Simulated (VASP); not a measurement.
# TaW7C8 (a cell with a defect) in VASP: single point with r2SCAN

Aim: the single point of TaW7C8 (a cell with a defect) with r2SCAN.

Program: VASP 6.6.1. These are calculated values, not measurements. Logs are shortened: lines on timing, memory, paths and dates and some standing lists are left out, and cuts for length are marked.

### 1 The cell of the first run

The cell holds a defect, 16 atoms: a = 6.202 Å, b = 6.202 Å, c = 6.202 Å, α = 60.00°, β = 60.00°, γ = 60.00°.

### 2 Single point, r2SCAN

Contents of POSCAR:

```
TaW7C8
1.0
    0.0000000000      4.3853680000      4.3853680000
    4.3853680000      0.0000000000      4.3853680000
    4.3853680000      4.3853680000      0.0000000000
Ta C W
1 8 7
Direct
    0.0000000000      0.0000000000      0.0000000000
    0.2500000000      0.2500000000      0.2500000000
    0.2500000000      0.2500000000      0.7500000000
    0.2500000000      0.7500000000      0.2500000000
    0.2500000000      0.7500000000      0.7500000000
    0.7500000000      0.2500000000      0.2500000000
    0.7500000000      0.2500000000      0.7500000000
    0.7500000000      0.7500000000      0.2500000000
    0.7500000000      0.7500000000      0.7500000000
    0.0000000000      0.0000000000      0.5000000000
    0.0000000000      0.5000000000      0.0000000000
    0.0000000000      0.5000000000      0.5000000000
    0.5000000000      0.0000000000      0.0000000000
    0.5000000000      0.0000000000      0.5000000000
    0.5000000000      0.5000000000      0.0000000000
    0.5000000000      0.5000000000      0.5000000000
```

Contents of INCAR.step1:

```
PREC = Accurate
ENCUT = 580
ISMEAR = -1
SIGMA = 0.1
LREAL = False
LASPH = True
NELM = 120
NBANDS = 84
GGA = PE
ALGO = Normal
EDIFF = 1E-5
LWAVE = True
LCHARG = False
GGA_COMPAT = False
```

Contents of INCAR.step2:

```
PREC = Accurate
ENCUT = 580
EDIFF = 1E-6
ISMEAR = -1
SIGMA = 0.1
LREAL = False
LASPH = True
NELM = 120
ALGO = Normal
ISIF = 2
LWAVE = False
LCHARG = False
METAGGA = R2SCAN
LMIXTAU = True
NBANDS = 84
ISTART = 1
GGA_COMPAT = False
```

Contents of KPOINTS:

```
Automatic mesh
0
Gamma
  3 3 3
```

Potentials or basis: VASP PAW PBE potentials, release 64 (Ta_pv, C, W_sv).

Command:

```
cat potpaw_PBE.64/Ta_pv/POTCAR potpaw_PBE.64/C/POTCAR potpaw_PBE.64/W_sv/POTCAR > POTCAR
cp INCAR.step1 INCAR
mpirun -np 1 vasp_std > vasp.out
cp INCAR.step2 INCAR
mpirun -np 1 vasp_std > vasp.out
```

OUTCAR:

```text
PREC = Accurate
   ENCUT = 580
   EDIFF = 1E-6
   ISMEAR = -1
   LREAL = False
   LASPH = True
   NELM = 120
   ISIF = 2
   METAGGA = R2SCAN
   ISTART = 1

 ion  position               nearest neighbor table
   1  0.000  0.000  0.000-   3 2.19   4 2.19   5 2.19   6 2.19   7 2.19   8 2.19  10 3.10  11 3.10
                            13 3.10  10 3.10  12 3.10  14 3.10  11 3.10  12 3.10  15 3.10  13 3.10
   2  0.250  0.250  0.250-  10 2.19  11 2.19  12 2.19  13 2.19  14 2.19  15 2.19
   3  0.250  0.250  0.750-   1 2.19  11 2.19  12 2.19  13 2.19  14 2.19  16 2.19
   4  0.250  0.750  0.250-   1 2.19  10 2.19  12 2.19  13 2.19  15 2.19  16 2.19
   5  0.250  0.750  0.750-   1 2.19  10 2.19  11 2.19  14 2.19  15 2.19  16 2.19
   6  0.750  0.250  0.250-   1 2.19  10 2.19  11 2.19  14 2.19  15 2.19  16 2.19
   7  0.750  0.250  0.750-   1 2.19  10 2.19  12 2.19  13 2.19  15 2.19  16 2.19
   8  0.750  0.750  0.250-   1 2.19  11 2.19  12 2.19  13 2.19  14 2.19  16 2.19
   9  0.750  0.750  0.750-  10 2.19  11 2.19  12 2.19  13 2.19  14 2.19  15 2.19
  10  0.000  0.000  0.500-   2 2.19   4 2.19   5 2.19   6 2.19   7 2.19   9 2.19   1 3.10  12 3.10
                            14 3.10   1 3.10  11 3.10  13 3.10  11 3.10  12 3.10  16 3.10  13 3.10
  11  0.000  0.500  0.000-   2 2.19   3 2.19   5 2.19   6 2.19   8 2.19   9 2.19   1 3.10  12 3.10
                            15 3.10  10 3.10  12 3.10  16 3.10   1 3.10  10 3.10  13 3.10  13 3.10
  12  0.000  0.500  0.500-   2 2.19   3 2.19   4 2.19   7 2.19   8 2.19   9 2.19  10 3.10  11 3.10
                            16 3.10   1 3.10  11 3.10  15 3.10   1 3.10  10 3.10  14 3.10  14 3.10
  13  0.500  0.000  0.000-   2 2.19   3 2.19   4 2.19   7 2.19   8 2.19   9 2.19   1 3.10  14 3.10
                            15 3.10  10 3.10  14 3.10  16 3.10  11 3.10  15 3.10  16 3.10   1 3.10
  14  0.500  0.000  0.500-   2 2.19   3 2.19   5 2.19   6 2.19   8 2.19   9 2.19  10 3.10  13 3.10
                            16 3.10   1 3.10  13 3.10  15 3.10  12 3.10  15 3.10  16 3.10   1 3.10
  15  0.500  0.500  0.000-   2 2.19   4 2.19   5 2.19   6 2.19   7 2.19   9 2.19  11 3.10  13 3.10
                            16 3.10  12 3.10  14 3.10  16 3.10   1 3.10  13 3.10  14 3.10   1 3.10
  16  0.500  0.500  0.500-   3 2.19   4 2.19   5 2.19   6 2.19   7 2.19   8 2.19  12 3.10  14 3.10
                            15 3.10  11 3.10  13 3.10  15 3.10  10 3.10  13 3.10  14 3.10  10 3.10

  LATTYP: Found a face centered cubic cell.
 ALAT       =     8.7707360000

  Lattice vectors:

 A1 = (   0.0000000000,   4.3853680000,   4.3853680000)
 A2 = (   4.3853680000,   0.0000000000,   4.3853680000)
 A3 = (   4.3853680000,   4.3853680000,   0.0000000000)

Analysis of symmetry for initial positions (statically):
=====================================================================
 Subroutine PRICEL returns:
 Original cell was already a primitive cell.

 Routine SETGRP: Setting up the symmetry group for a
 face centered cubic supercell.

 Subroutine GETGRP returns: Found 48 space group operations
 (whereof 48 operations were pure point group operations)
 out of a pool of 48 trial point group operations.

The static configuration has the point symmetry O_h .

Analysis of symmetry for dynamics (positions and initial velocities):
=====================================================================
 Subroutine PRICEL returns:
 Original cell was already a primitive cell.

 Routine SETGRP: Setting up the symmetry group for a
 face centered cubic supercell.

 Subroutine GETGRP returns: Found 48 space group operations
 (whereof 48 operations were pure point group operations)
 out of a pool of 48 trial point group operations.

The dynamic configuration has the point symmetry O_h .

 Subroutine INISYM returns: Found 48 space group operations
 (whereof 48 operations are pure point group operations),
 and found     1 'primitive' translations

----------------------------------------------------------------------------------------

                                     Primitive cell

  volume of cell :     168.6740

  direct lattice vectors                    reciprocal lattice vectors
     0.000000000  4.385368000  4.385368000    -0.114015517  0.114015517  0.114015517
     4.385368000  0.000000000  4.385368000     0.114015517 -0.114015517  0.114015517
     4.385368000  4.385368000  0.000000000     0.114015517  0.114015517 -0.114015517

  length of vectors
     6.201846902  6.201846902  6.201846902     0.197480668  0.197480668  0.197480668

  position of ions in fractional coordinates (direct lattice)
     0.000000000  0.000000000  0.000000000
     0.250000000  0.250000000  0.250000000
     0.250000000  0.250000000  0.750000000
     0.250000000  0.750000000  0.250000000
     0.250000000  0.750000000  0.750000000
     0.750000000  0.250000000  0.250000000
[... 8 lines left out ...]
     0.500000000  0.500000000  0.000000000
     0.500000000  0.500000000  0.500000000

  ion indices of the primitive-cell ions
   primitive index   ion index
                 1           1
                 2           2
                 3           3
                 4           4
                 5           5
                 6           6
[... 8 lines left out ...]
                15          15
                16          16

----------------------------------------------------------------------------------------

 KPOINTS: Automatic mesh

Automatic generation of k-mesh.
 Grid dimensions read from file:
 generate k-points for:    3    3    3

 Generating k-lattice:

  Cartesian coordinates                     Fractional coordinates (reciprocal lattice)
    -0.038005172  0.038005172  0.038005172     0.333333333  0.000000000  0.000000000
     0.038005172 -0.038005172  0.038005172     0.000000000  0.333333333  0.000000000
     0.038005172  0.038005172 -0.038005172     0.000000000  0.000000000  0.333333333

  Length of vectors
     0.065826889  0.065826889  0.065826889

  Shift w.r.t. Gamma in fractional coordinates (k-lattice)
     0.000000000  0.000000000  0.000000000

 Subroutine IBZKPT returns following result:
 ===========================================

 Found      4 irreducible k-points:

 Following reciprocal coordinates:
            Coordinates               Weight
  0.000000  0.000000  0.000000      1.000000
  0.333333  0.000000  0.000000      8.000000
  0.333333  0.333333  0.000000      6.000000
 -0.333333  0.333333  0.000000     12.000000
   k-points           NKPTS =      4   k-points in BZ     NKDIM =      4   number of bands    NBANDS=     84
   number of dos      NEDOS =    301   number of ions     NIONS =     16
   total plane-waves  NPLWV = 125000
   dimension x,y,z NGX =    50 NGY =   50 NGZ =   50
   dimension x,y,z NGXF=   100 NGYF=  100 NGZF=  100
   ions per type =               1   8   7
   NGX,Y,Z   is equivalent  to a cutoff of  13.40, 13.40, 13.40 a.u.
   NGXF,Y,Z  is equivalent  to a cutoff of  26.81, 26.81, 26.81 a.u.
 SYSTEM =  unknown system
   PREC   = accura    normal or accurate (medium, high low for compatibility)
   ISTART =      1    job   : 0-new  1-cont  2-samecut
   ICHARG =      0    charge: 1-file 2-atom 10-const
   ISPIN  =      1    spin polarized calculation?
   LNONCOLLINEAR =      F non collinear calculations
   LSORBIT =      F    spin-orbit coupling
   LASPH  =      T    aspherical Exc in radial PAW
   ENCUT  =  580.0 eV  42.63 Ry    6.53 a.u.  12.18 12.18 12.18*2*pi/ulx,y,z
   NELM   =    120;   NELMIN=  2; NELMDL=  0     # of ELM steps
   EDIFF  = 0.1E-05   stopping-criterion for ELM
   LREAL  =      F    real-space projection
   EDIFFG = 0.1E-04   stopping-criterion for IOM
   NSW    =      0    number of steps for IOM
   IBRION =     -1    ionic relax: 0-MD 1-quasi-New 2-CG
   NFREE  =      0    steps in history (QN), initial steepest desc. (CG)
   ISIF   =      2    stress and relaxation
   ISYM   =      2    0-nonsym 1-usesym 2-fastsym
   POTIM  = 0.5000    time-step for ionic-motion
   TEBEG  =    0.0;   TEEND  =   0.0 temperature during run
   PSTRESS=    0.0 pullay stress
   NELECT =     141.0000    total number of electrons
   NUPDOWN=      -1.0000    fix difference up-down
   EMIN   =  10.00;   EMAX   =-10.00  energy-range for DOS
   EFERMI =   0.00;   METHOD = LEGACY
   ISMEAR =    -1;   SIGMA  =   0.10  broadening in eV -4-tet -1-fermi 0-gaus
   EFERMI_NEDOS =   21; number of points for ismear=-14 and -15
   IALGO  =     38    algorithm
   IMIX   =      4    mixing-type and parameters
     AMIX     =   0.40;   BMIX     =  1.00
     AMIX_MAG =   1.60;   BMIX_MAG =  1.00
  volume/ion in A,a.u.               =      10.54        71.14
  Fermi-wavevector in a.u.,A,eV,Ry     =   1.542168  2.914276 32.358514  2.378284
  Thomas-Fermi vector in A             =   2.648011
   LORBIT       =      0    0 simple, 1 ext, 2 COOP (PROOUT), +10 PAW based schemes
   METAGGA = R2SCAN    functional components
   LHFCALC =     F    Hartree Fock is set to
   AEXX    =    0.0000 exact exchange contribution
   IVDW    =     0    specifies the selected vdW correction
   LEPSILON=     F    determine dielectric tensor
   LRPA    =     F    only Hartree local field effects (RPA)
 non-spin polarized calculation
  energy-cutoff  :      580.00
  volume of cell :      168.67
 maximum number of plane-waves:      5381
 NGX is ok and might be reduce to    50
   NGX = 25   NGY = 25   NGZ = 25

 number of electron     141.0000008 magnetization

 Free energy of the ion-electron system (eV)
  ---------------------------------------------------
  ext. energy  EPLUGINS =         0.00000000
  ---------------------------------------------------
  free energy    TOTEN  =      -484.02174783 eV

  energy without entropy =     -483.73089648  energy(sigma->0) =     -483.87632216

 E-fermi :  12.0355     XC(G=0): -14.8130

 val. band max:       11.9391943931   @ k =   0.3333   0.3333   0.0000
 cond. band min:      12.0386744494   @ k =   0.3333   0.0000   0.0000
 fundamental gap:      0.0994800563
 Fermi energy:        12.0354592798

 k-point     1 :       0.0000    0.0000    0.0000
  band No.  band energies     occupation
      1     -65.5191      2.00000
      2     -65.4154      2.00000
      3     -65.3905      2.00000
      4     -65.3905      2.00000
      5     -65.3905      2.00000
      6     -65.3766      2.00000
[... 329 lines left out ...]
     81      13.8253      0.00000
     82      13.9318      0.00000
 [bands above 82 left out]

------------------------ aborting loop because EDIFF is reached ----------------------------------------

  FORCE on cell =-STRESS in cart. coord.  units (eV):
  Direction    XX          YY          ZZ          XY          YZ          ZX
  --------------------------------------------------------------------------------------
  -------------------------------------------------------------------------------------
  Total       -0.0628243     -0.0628243     -0.0628243     -0.0000000     -0.0000000      0.0000000
  in kB       -0.5967471     -0.5967471     -0.5967471     -0.0000000     -0.0000000      0.0000000
  external PRESSURE =      -0.5967471 kB  Pullay stress =       0.0000000 kB

 VOLUME and BASIS-vectors are now :
 -----------------------------------------------------------------------------
  energy-cutoff  :      580.00
  volume of cell :      168.67
      direct lattice vectors                 reciprocal lattice vectors
     0.000000000  4.385368000  4.385368000    -0.114015517  0.114015517  0.114015517
     4.385368000  0.000000000  4.385368000     0.114015517 -0.114015517  0.114015517
     4.385368000  4.385368000  0.000000000     0.114015517  0.114015517 -0.114015517

 POSITION                                       TOTAL-FORCE (eV/Angst)
 -----------------------------------------------------------------------------------
      0.00000      0.00000      0.00000         0.000000     -0.000000      0.000000
      2.19268      2.19268      2.19268        -0.000000     -0.000000      0.000000
      4.38537      4.38537      2.19268         0.000000     -0.000000      0.328125
      4.38537      2.19268      4.38537         0.000000      0.328125      0.000000
      6.57805      4.38537      4.38537        -0.328125     -0.000000      0.000000
      2.19268      4.38537      4.38537         0.328125     -0.000000      0.000000
[... 8 lines left out ...]
      2.19268      2.19268      4.38537         0.000000     -0.000000      0.000000
      4.38537      4.38537      4.38537        -0.000000     -0.000000      0.000000
 -----------------------------------------------------------------------------------
    total drift:                                0.000000     -0.000000      0.000000

  FREE ENERGIE OF THE ION-ELECTRON SYSTEM (eV)
  ---------------------------------------------------
  free  energy   TOTEN  =      -484.0217478290 eV

  energy  without entropy=     -483.7308964826  energy(sigma->0) =     -483.87632216
```

It took 13 min on 1 thread of AMD EPYC, shared host; peak memory 0.38 GiB.

What came out:

| Property | Result |
| --- | --- |
| Free energy | -484.0217 eV |
| Pressure | -0.1 GPa |
| Largest force | 0.328 eV/Å |
| Band gap on the k mesh | zero (an odd number of electrons rules out a gap without spin polarisation) |

Forces on the atoms (eV/Å):
```
Ta   0.000  0.000  0.000
C    0.000  0.000  0.000
C    0.000  0.000  0.328
C    0.000  0.328  0.000
C   -0.328  0.000  0.000
C    0.328  0.000  0.000
C    0.000 -0.328  0.000
C    0.000  0.000 -0.328
C    0.000  0.000  0.000
W    0.000  0.000  0.000
W    0.000  0.000  0.000
W    0.000  0.000  0.000
W    0.000  0.000  0.000
W    0.000  0.000  0.000
W    0.000  0.000  0.000
W    0.000  0.000  0.000
```

Caveat: the k points lie up to 0.41 Å⁻¹ apart, too coarse for converged energies and pressures of a metal; the PAW data sets were made with another functional, which shifts forces and pressure a little; spin-orbit coupling is left out, which moves the levels of the heavy elements.
